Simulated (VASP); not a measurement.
# K2AgBiBr6 (R3m) in VASP: further runs

Runs on K2AgBiBr6. Level: PBEsol. Tasks: single point.

Everything below comes from runs of VASP 6.6.1. Logs are shortened: lines on timing, memory, paths and dates and some standing lists are left out, and cuts for length are marked.

### Step 1. The cell of the first run

The structure is trigonal, space group R3m (No. 160). The conventional cell has a = 7.863 Å, b = 7.863 Å, c = 19.261 Å, α = 90.00°, β = 90.00°, γ = 120.00°. Within 5.2 Å of K (site symmetry 3m) lie 12 Br at 3.93 to 3.94 Å and 4 Ag at 4.69 to 4.86 Å and 4 Bi at 4.78 to 4.92 Å. Within 5.2 Å of K (site symmetry 3m) lie 12 Br at 3.93 to 3.94 Å and 4 Bi at 4.71 to 4.85 Å and 4 Ag at 4.77 to 4.94 Å. Ag (site symmetry 3m) has 6 Br at 2.71 to 2.76 Å within 3.6 Å. Within 3.7 Å of Bi (site symmetry 3m) lie 6 Br at 2.82 to 2.84 Å. Within 3.6 Å of Br (site symmetry m) lie 1 Ag at 2.76 Å and 1 Bi at 2.82 Å. Within 3.6 Å of Br (site symmetry m) lie 1 Ag at 2.71 Å and 1 Bi at 2.84 Å.

### Step 2. Single point, PBEsol (atoms displaced along a vibrational mode)

INCAR

```
  ALGO = Normal
  EDIFF = 1E-7
  ENCUT = 520
  GGA = PS
  ISIF = 2
  ISMEAR = 0
  LASPH = T
  LCHARG = F
  LREAL = F
  LWAVE = F
  NBANDS = 54
  NELM = 60
  PREC = Accurate
  SIGMA = 0.05
```

KPOINTS

```
k-points
0
Gamma
  4 4 4
```

POSCAR

```
K2AgBiBr6
1.0
    0.0000000000      5.5601383941      5.5601383941
    5.5601383941      0.0000000000      5.5601383941
    5.5601383941      5.5601383941      0.0000000000
K Ag Bi Br
2 1 1 6
Direct
    0.7472002960      0.7472002960      0.7472002960
    0.2472002960      0.2472002960      0.2472002960
    0.5038939022      0.5038939022      0.5038939022
    0.0024457373      0.0024457373      0.0024457373
    0.7374634521      0.2562243466      0.2562243466
    0.2562243466      0.2562243466      0.7374634521
    0.2462010893      0.7474867094      0.7474867094
    0.2562243466      0.7374634521      0.2562243466
    0.7474867094      0.2462010893      0.7474867094
    0.7474867094      0.7474867094      0.2462010893
```

Potentials or basis: VASP PAW PBE potentials, release 64 (K_sv, Ag, Bi_d, Br).

Run with:

```
> cat potpaw_PBE.64/K_sv/POTCAR potpaw_PBE.64/Ag/POTCAR potpaw_PBE.64/Bi_d/POTCAR potpaw_PBE.64/Br/POTCAR > POTCAR
> mpirun -np 1 vasp_std > vasp.out
```

OUTCAR:

```text
EDIFF = 1E-7
   ENCUT = 520
   GGA = PS
   ISIF = 2
   ISMEAR = 0
   LASPH = T
   LREAL = F
   NELM = 60
   PREC = Accurate

 ion  position               nearest neighbor table
   1  0.747  0.747  0.747-
   2  0.247  0.247  0.247-
   3  0.504  0.504  0.504-   7 2.71   9 2.71  10 2.71   8 2.76   6 2.76   5 2.76
   4  0.002  0.002  0.002-   5 2.82   6 2.82   8 2.82  10 2.84   9 2.84   7 2.84
   5  0.737  0.256  0.256-   3 2.76   4 2.82
   6  0.256  0.256  0.737-   3 2.76   4 2.82
   7  0.246  0.747  0.747-   3 2.71   4 2.84
   8  0.256  0.737  0.256-   3 2.76   4 2.82
   9  0.747  0.246  0.747-   3 2.71   4 2.84
  10  0.747  0.747  0.246-   3 2.71   4 2.84

  LATTYP: Found a face centered cubic cell.
 ALAT       =    11.1202767882

  Lattice vectors:

 A1 = (   0.0000000000,   5.5601383941,   5.5601383941)
 A2 = (   5.5601383941,   0.0000000000,   5.5601383941)
 A3 = (   5.5601383941,   5.5601383941,   0.0000000000)

Analysis of symmetry for initial positions (statically):
=====================================================================
 Subroutine PRICEL returns:
 Original cell was already a primitive cell.

 Routine SETGRP: Setting up the symmetry group for a
 face centered cubic supercell.

 Subroutine GETGRP returns: Found  6 space group operations
 (whereof  6 operations were pure point group operations)
 out of a pool of 48 trial point group operations.

The static configuration has the point symmetry C_3v.

Analysis of symmetry for dynamics (positions and initial velocities):
=====================================================================
 Subroutine PRICEL returns:
 Original cell was already a primitive cell.

 Routine SETGRP: Setting up the symmetry group for a
 face centered cubic supercell.

 Subroutine GETGRP returns: Found  6 space group operations
 (whereof  6 operations were pure point group operations)
 out of a pool of 48 trial point group operations.

The dynamic configuration has the point symmetry C_3v.

 Subroutine INISYM returns: Found  6 space group operations
 (whereof  6 operations are pure point group operations),
 and found     1 'primitive' translations

----------------------------------------------------------------------------------------

                                     Primitive cell

  volume of cell :     343.7849

[... 99 lines left out ...]
   ISYM   =      2    0-nonsym 1-usesym 2-fastsym
   POTIM  = 0.5000    time-step for ionic-motion
   TEBEG  =    0.0;   TEEND  =   0.0 temperature during run
   PSTRESS=    0.0 pullay stress
   NELECT =      86.0000    total number of electrons
   NUPDOWN=      -1.0000    fix difference up-down
   EMIN   =  10.00;   EMAX   =-10.00  energy-range for DOS
   EFERMI =   0.00;   METHOD = LEGACY
   ISMEAR =     0;   SIGMA  =   0.05  broadening in eV -4-tet -1-fermi 0-gaus
   EFERMI_NEDOS =   21; number of points for ismear=-14 and -15
   IALGO  =     38    algorithm
   IMIX   =      4    mixing-type and parameters
     AMIX     =   0.40;   BMIX     =  1.00
     AMIX_MAG =   1.60;   BMIX_MAG =  1.00
  volume/ion in A,a.u.               =      34.38       232.00
  Fermi-wavevector in a.u.,A,eV,Ry     =   1.031523  1.949295 14.477126  1.064039
  Thomas-Fermi vector in A             =   2.165675
   LORBIT       =      0    0 simple, 1 ext, 2 COOP (PROOUT), +10 PAW based schemes
   GGA     = PS    functional components
   LHFCALC =     F    Hartree Fock is set to
   AEXX    =    0.0000 exact exchange contribution
   IVDW    =     0    specifies the selected vdW correction
   LEPSILON=     F    determine dielectric tensor
   LRPA    =     F    only Hartree local field effects (RPA)
 non-spin polarized calculation
 Gauss-broadening in eV      SIGMA  =   0.05
  energy-cutoff  :      520.00
  volume of cell :      343.78
 maximum number of plane-waves:      9308
 NGX is ok and might be reduce to    60
   NGX = 29   NGY = 29   NGZ = 29

 number of electron      86.0000001 magnetization

 Free energy of the ion-electron system (eV)
  ---------------------------------------------------
  ext. energy  EPLUGINS =         0.00000000
  ---------------------------------------------------
  free energy    TOTEN  =       -31.18995920 eV

  energy without entropy =      -31.18995920  energy(sigma->0) =      -31.18995920

 E-fermi :   1.3344     XC(G=0):  -8.0107

 val. band max:        1.0885055535   @ k =   0.5000   0.5000   0.0000
 cond. band min:       2.1800081238   @ k =   0.5000   0.5000   0.5000
 fundamental gap:      1.0915025702
 Fermi energy:         1.3343640454

 k-point     1 :       0.0000    0.0000    0.0000
  band No.  band energies     occupation
      1     -28.9394      2.00000
      2     -28.9391      2.00000
      3     -22.0392      2.00000
      4     -22.0392      2.00000
      5     -21.9992      2.00000
      6     -21.9984      2.00000
[... 730 lines left out ...]
     53       7.4717      0.00000
     54       7.5149      0.00000

------------------------ aborting loop because EDIFF is reached ----------------------------------------

  FORCE on cell =-STRESS in cart. coord.  units (eV):
  Direction    XX          YY          ZZ          XY          YZ          ZX
  --------------------------------------------------------------------------------------
  -------------------------------------------------------------------------------------
  Total       -0.0325820     -0.0325820     -0.0325820     -0.0170190     -0.0170190     -0.0170190
  in kB       -0.1518453     -0.1518453     -0.1518453     -0.0793156     -0.0793156     -0.0793156
  external PRESSURE =      -0.1518453 kB  Pullay stress =       0.0000000 kB

 VOLUME and BASIS-vectors are now :
 -----------------------------------------------------------------------------
  energy-cutoff  :      520.00
  volume of cell :      343.78
      direct lattice vectors                 reciprocal lattice vectors
     0.000000000  5.560138394  5.560138394    -0.089925819  0.089925819  0.089925819
     5.560138394  0.000000000  5.560138394     0.089925819 -0.089925819  0.089925819
     5.560138394  5.560138394  0.000000000     0.089925819  0.089925819 -0.089925819

 POSITION                                       TOTAL-FORCE (eV/Angst)
 -----------------------------------------------------------------------------------
      8.30907      8.30907      8.30907         0.010019      0.010019      0.010019
      2.74894      2.74894      2.74894         0.011228      0.011228      0.011228
      5.60344      5.60344      5.60344        -0.039866     -0.039866     -0.039866
      0.02720      0.02720      0.02720        -0.050174     -0.050174     -0.050174
      2.84929      5.52504      5.52504        -0.013922      0.026743      0.026743
      5.52504      5.52504      2.84929         0.026743      0.026743     -0.013922
      8.31226      5.52504      5.52504        -0.016610      0.022920      0.022920
      5.52504      2.84929      5.52504         0.026743     -0.013922      0.026743
      5.52504      8.31226      5.52504         0.022920     -0.016610      0.022920
      5.52504      5.52504      8.31226         0.022920      0.022920     -0.016610
 -----------------------------------------------------------------------------------
    total drift:                                0.000042      0.000042      0.000043

  FREE ENERGIE OF THE ION-ELECTRON SYSTEM (eV)
  ---------------------------------------------------
  free  energy   TOTEN  =       -31.1899591955 eV

  energy  without entropy=      -31.1899591955  energy(sigma->0) =      -31.18995920
```

OSZICAR:

```text
N       E                     dE             d eps       ncg     rms          rms(c)
DAV:   1     0.719201295226E+03    0.71920E+03   -0.37929E+04  1420   0.142E+03
DAV:   2     0.430137443934E+02   -0.67619E+03   -0.65724E+03  1692   0.348E+02
DAV:   3    -0.285877649990E+02   -0.71602E+02   -0.71120E+02  1796   0.120E+02
DAV:   4    -0.322420302006E+02   -0.36543E+01   -0.36395E+01  1888   0.265E+01
DAV:   5    -0.324325660040E+02   -0.19054E+00   -0.19040E+00  2312   0.472E+00    0.963E+00
DAV:   6    -0.312497733206E+02    0.11828E+01   -0.22958E+00  1840   0.984E+00    0.626E+00
DAV:   7    -0.311914212859E+02    0.58352E-01   -0.11976E+00  1824   0.393E+00    0.261E+00
DAV:   8    -0.311876995439E+02    0.37217E-02   -0.94228E-02  1858   0.149E+00    0.781E-01
DAV:   9    -0.311893635205E+02   -0.16640E-02   -0.10017E-02  1712   0.481E-01    0.147E-01
DAV:  10    -0.311897264356E+02   -0.36292E-03   -0.14736E-03  2066   0.183E-01    0.965E-02
DAV:  11    -0.311899439121E+02   -0.21748E-03   -0.64159E-04  1600   0.113E-01    0.284E-02
DAV:  12    -0.311899588161E+02   -0.14904E-04   -0.92800E-05  2010   0.382E-02    0.142E-02
DAV:  13    -0.311899593191E+02   -0.50299E-06   -0.96126E-06  1832   0.138E-02    0.528E-03
DAV:  14    -0.311899591593E+02    0.15979E-06   -0.14588E-06  1888   0.651E-03    0.137E-03
DAV:  15    -0.311899591955E+02   -0.36162E-07   -0.19897E-07  1368   0.188E-03
   1 F= -.31189959E+02 E0= -.31189959E+02  d E =-.417563E-13
```

stdout:

```text
POSCAR found type information on POSCAR K AgBiBr
 POSCAR found :  4 types and      10 ions
 scaLAPACK will be used
 -----------------------------------------------------------------------------
|                                                                             |
|                                                                             |
|     You enforced a specific xc type in the INCAR file but a different       |
|     I HOPE YOU KNOW WHAT YOU ARE DOING!                                     |
|                                                                             |
 -----------------------------------------------------------------------------

 LDA part: xc-table for (Slater+PW92), standard interpolation
 POSCAR, INCAR and KPOINTS ok, starting setup
 FFT: planning ... GRIDC
 FFT: planning ... GRID_SOFT
 FFT: planning ... GRID
 WAVECAR not read
 entering main loop
```

It took 4.6 min on 1 thread of AMD EPYC 7R13 (Zen 3), shared host; peak memory 0.61 GiB.

What came out:

```
Free energy            : -31.1900 eV
Pressure               : 0.0 GPa
Largest force          : 0.087 eV/Å
Band gap on the k mesh : 1.09 eV (least direct gap 2.35 eV)
```

Forces in eV/Å, atoms in the order of the input:
```
K    0.010  0.010  0.010
K    0.011  0.011  0.011
Ag  -0.040 -0.040 -0.040
Bi  -0.050 -0.050 -0.050
Br  -0.014  0.027  0.027
Br   0.027  0.027 -0.014
Br  -0.017  0.023  0.023
Br   0.027 -0.014  0.027
Br   0.023 -0.017  0.023
Br   0.023  0.023 -0.017
```

Levels at points of the mesh, in eV from the valence-band top:
| k point | band 39 | band 40 | band 41 | band 42 | band 43 | band 44 | band 45 | band 46 | band 47 | band 48 |
| --- | --- | --- | --- | --- | --- | --- | --- | --- | --- | --- |
| (0.00, 0.00, 0.00) | -1.29 | -1.29 | -1.28 | -0.64 | -0.64 | 2.05 | 2.07 | 2.07 | 2.77 | 3.97 |
| (0.50, 0.00, 0.00) | -1.62 | -1.62 | -1.58 | -1.31 | -1.29 | 1.09 | 3.53 | 3.55 | 4.23 | 4.28 |
| (0.50, 0.50, 0.50) | -1.65 | -1.62 | -1.56 | -1.29 | -1.29 | 1.09 | 3.55 | 3.55 | 4.22 | 4.28 |
| (0.50, 0.50, 0.00) | -1.70 | -1.69 | -1.30 | -0.65 | 0.00 | 2.58 | 2.59 | 2.95 | 4.46 | 4.67 |

Caveat: the cell differs from its parent crystal (atoms displaced along a vibrational mode); the PAW data sets were made with another functional, which shifts forces and pressure a little; spin-orbit coupling is left out, which moves the levels of the heavy elements.

### Step 3. Single point, PBEsol (atoms displaced along a vibrational mode)

INCAR

```
ALGO = Normal
EDIFF = 1E-7
ENCUT = 520
GGA = PS
ISIF = 2
ISMEAR = 0
LASPH = True
LCHARG = False
LREAL = False
LWAVE = False
NBANDS = 54
NELM = 100
PREC = Accurate
SIGMA = 0.05
```

KPOINTS is that of step 2.

POSCAR

```
K2AgBiBr6
1.0
    0.0000000000      5.5601383941      5.5601383941
    5.5601383941      0.0000000000      5.5601383941
    5.5601383941      5.5601383941      0.0000000000
K Ag Bi Br
2 1 1 6
Direct
    0.7574658775      0.7574658775      0.7574658775
    0.2574658775      0.2574658775      0.2574658775
    0.4896162608      0.4896162608      0.4896162608
   -0.0065219660     -0.0065219660     -0.0065219660
    0.7674117929      0.2494207438      0.2494207438
    0.2494207438      0.2494207438      0.7674117929
    0.2761494301      0.7406831066      0.7406831066
    0.2494207438      0.7674117929      0.2494207438
    0.7406831066      0.2761494301      0.7406831066
    0.7406831066      0.7406831066      0.2761494301
```

Potentials or basis: VASP PAW PBE potentials, release 64 (K_sv, Ag, Bi_d, Br).

Run with:

```
> cat potpaw_PBE.64/K_sv/POTCAR potpaw_PBE.64/Ag/POTCAR potpaw_PBE.64/Bi_d/POTCAR potpaw_PBE.64/Br/POTCAR > POTCAR
> mpirun -np 1 vasp_std > vasp.out
```

Wall time 4.7 min (1 thread of Intel Xeon Platinum 8559C (Emerald Rapids), shared host); peak memory 0.63 GiB.

It converged, with:

```
Free energy            : -31.1157 eV
Pressure               : -0.1 GPa
Largest force          : 0.245 eV/Å
Band gap on the k mesh : 1.21 eV (least direct gap 2.25 eV)
```

Forces on the atoms (eV/Å):
```
K   -0.033 -0.033 -0.033
K   -0.025 -0.025 -0.025
Ag   0.090  0.090  0.090
Bi   0.141  0.141  0.141
Br   0.039 -0.061 -0.061
Br  -0.061 -0.061  0.039
Br   0.079 -0.085 -0.085
Br  -0.061  0.039 -0.061
Br  -0.085  0.079 -0.085
Br  -0.085 -0.085  0.079
```

Stress tensor (GPa, compression positive):
```
-0.12 -0.05 -0.05
-0.05 -0.12 -0.05
-0.05 -0.05 -0.12
```

Levels at points of the mesh, in eV from the valence-band top:
| k point | band 40 | band 41 | band 42 | band 43 | band 44 | band 45 | band 46 | band 47 |
| --- | --- | --- | --- | --- | --- | --- | --- | --- |
| (0.00, 0.00, 0.00) | -1.19 | -1.15 | -0.55 | -0.55 | 2.07 | 2.22 | 2.22 | 2.85 |
| (0.50, 0.00, 0.00) | -1.42 | -1.41 | -1.15 | -1.06 | 1.23 | 3.41 | 3.57 | 4.33 |
| (0.50, 0.50, 0.50) | -1.47 | -1.33 | -1.04 | -1.04 | 1.21 | 3.53 | 3.53 | 4.26 |
| (0.50, 0.50, 0.00) | -1.54 | -1.18 | -0.56 | 0.00 | 2.64 | 2.73 | 3.02 | 4.51 |

Caveat: the cell differs from its parent crystal (atoms displaced along a vibrational mode); the PAW data sets were made with another functional, which shifts forces and pressure a little; spin-orbit coupling is left out, which moves the levels of the heavy elements. A k mesh can miss the band edges.
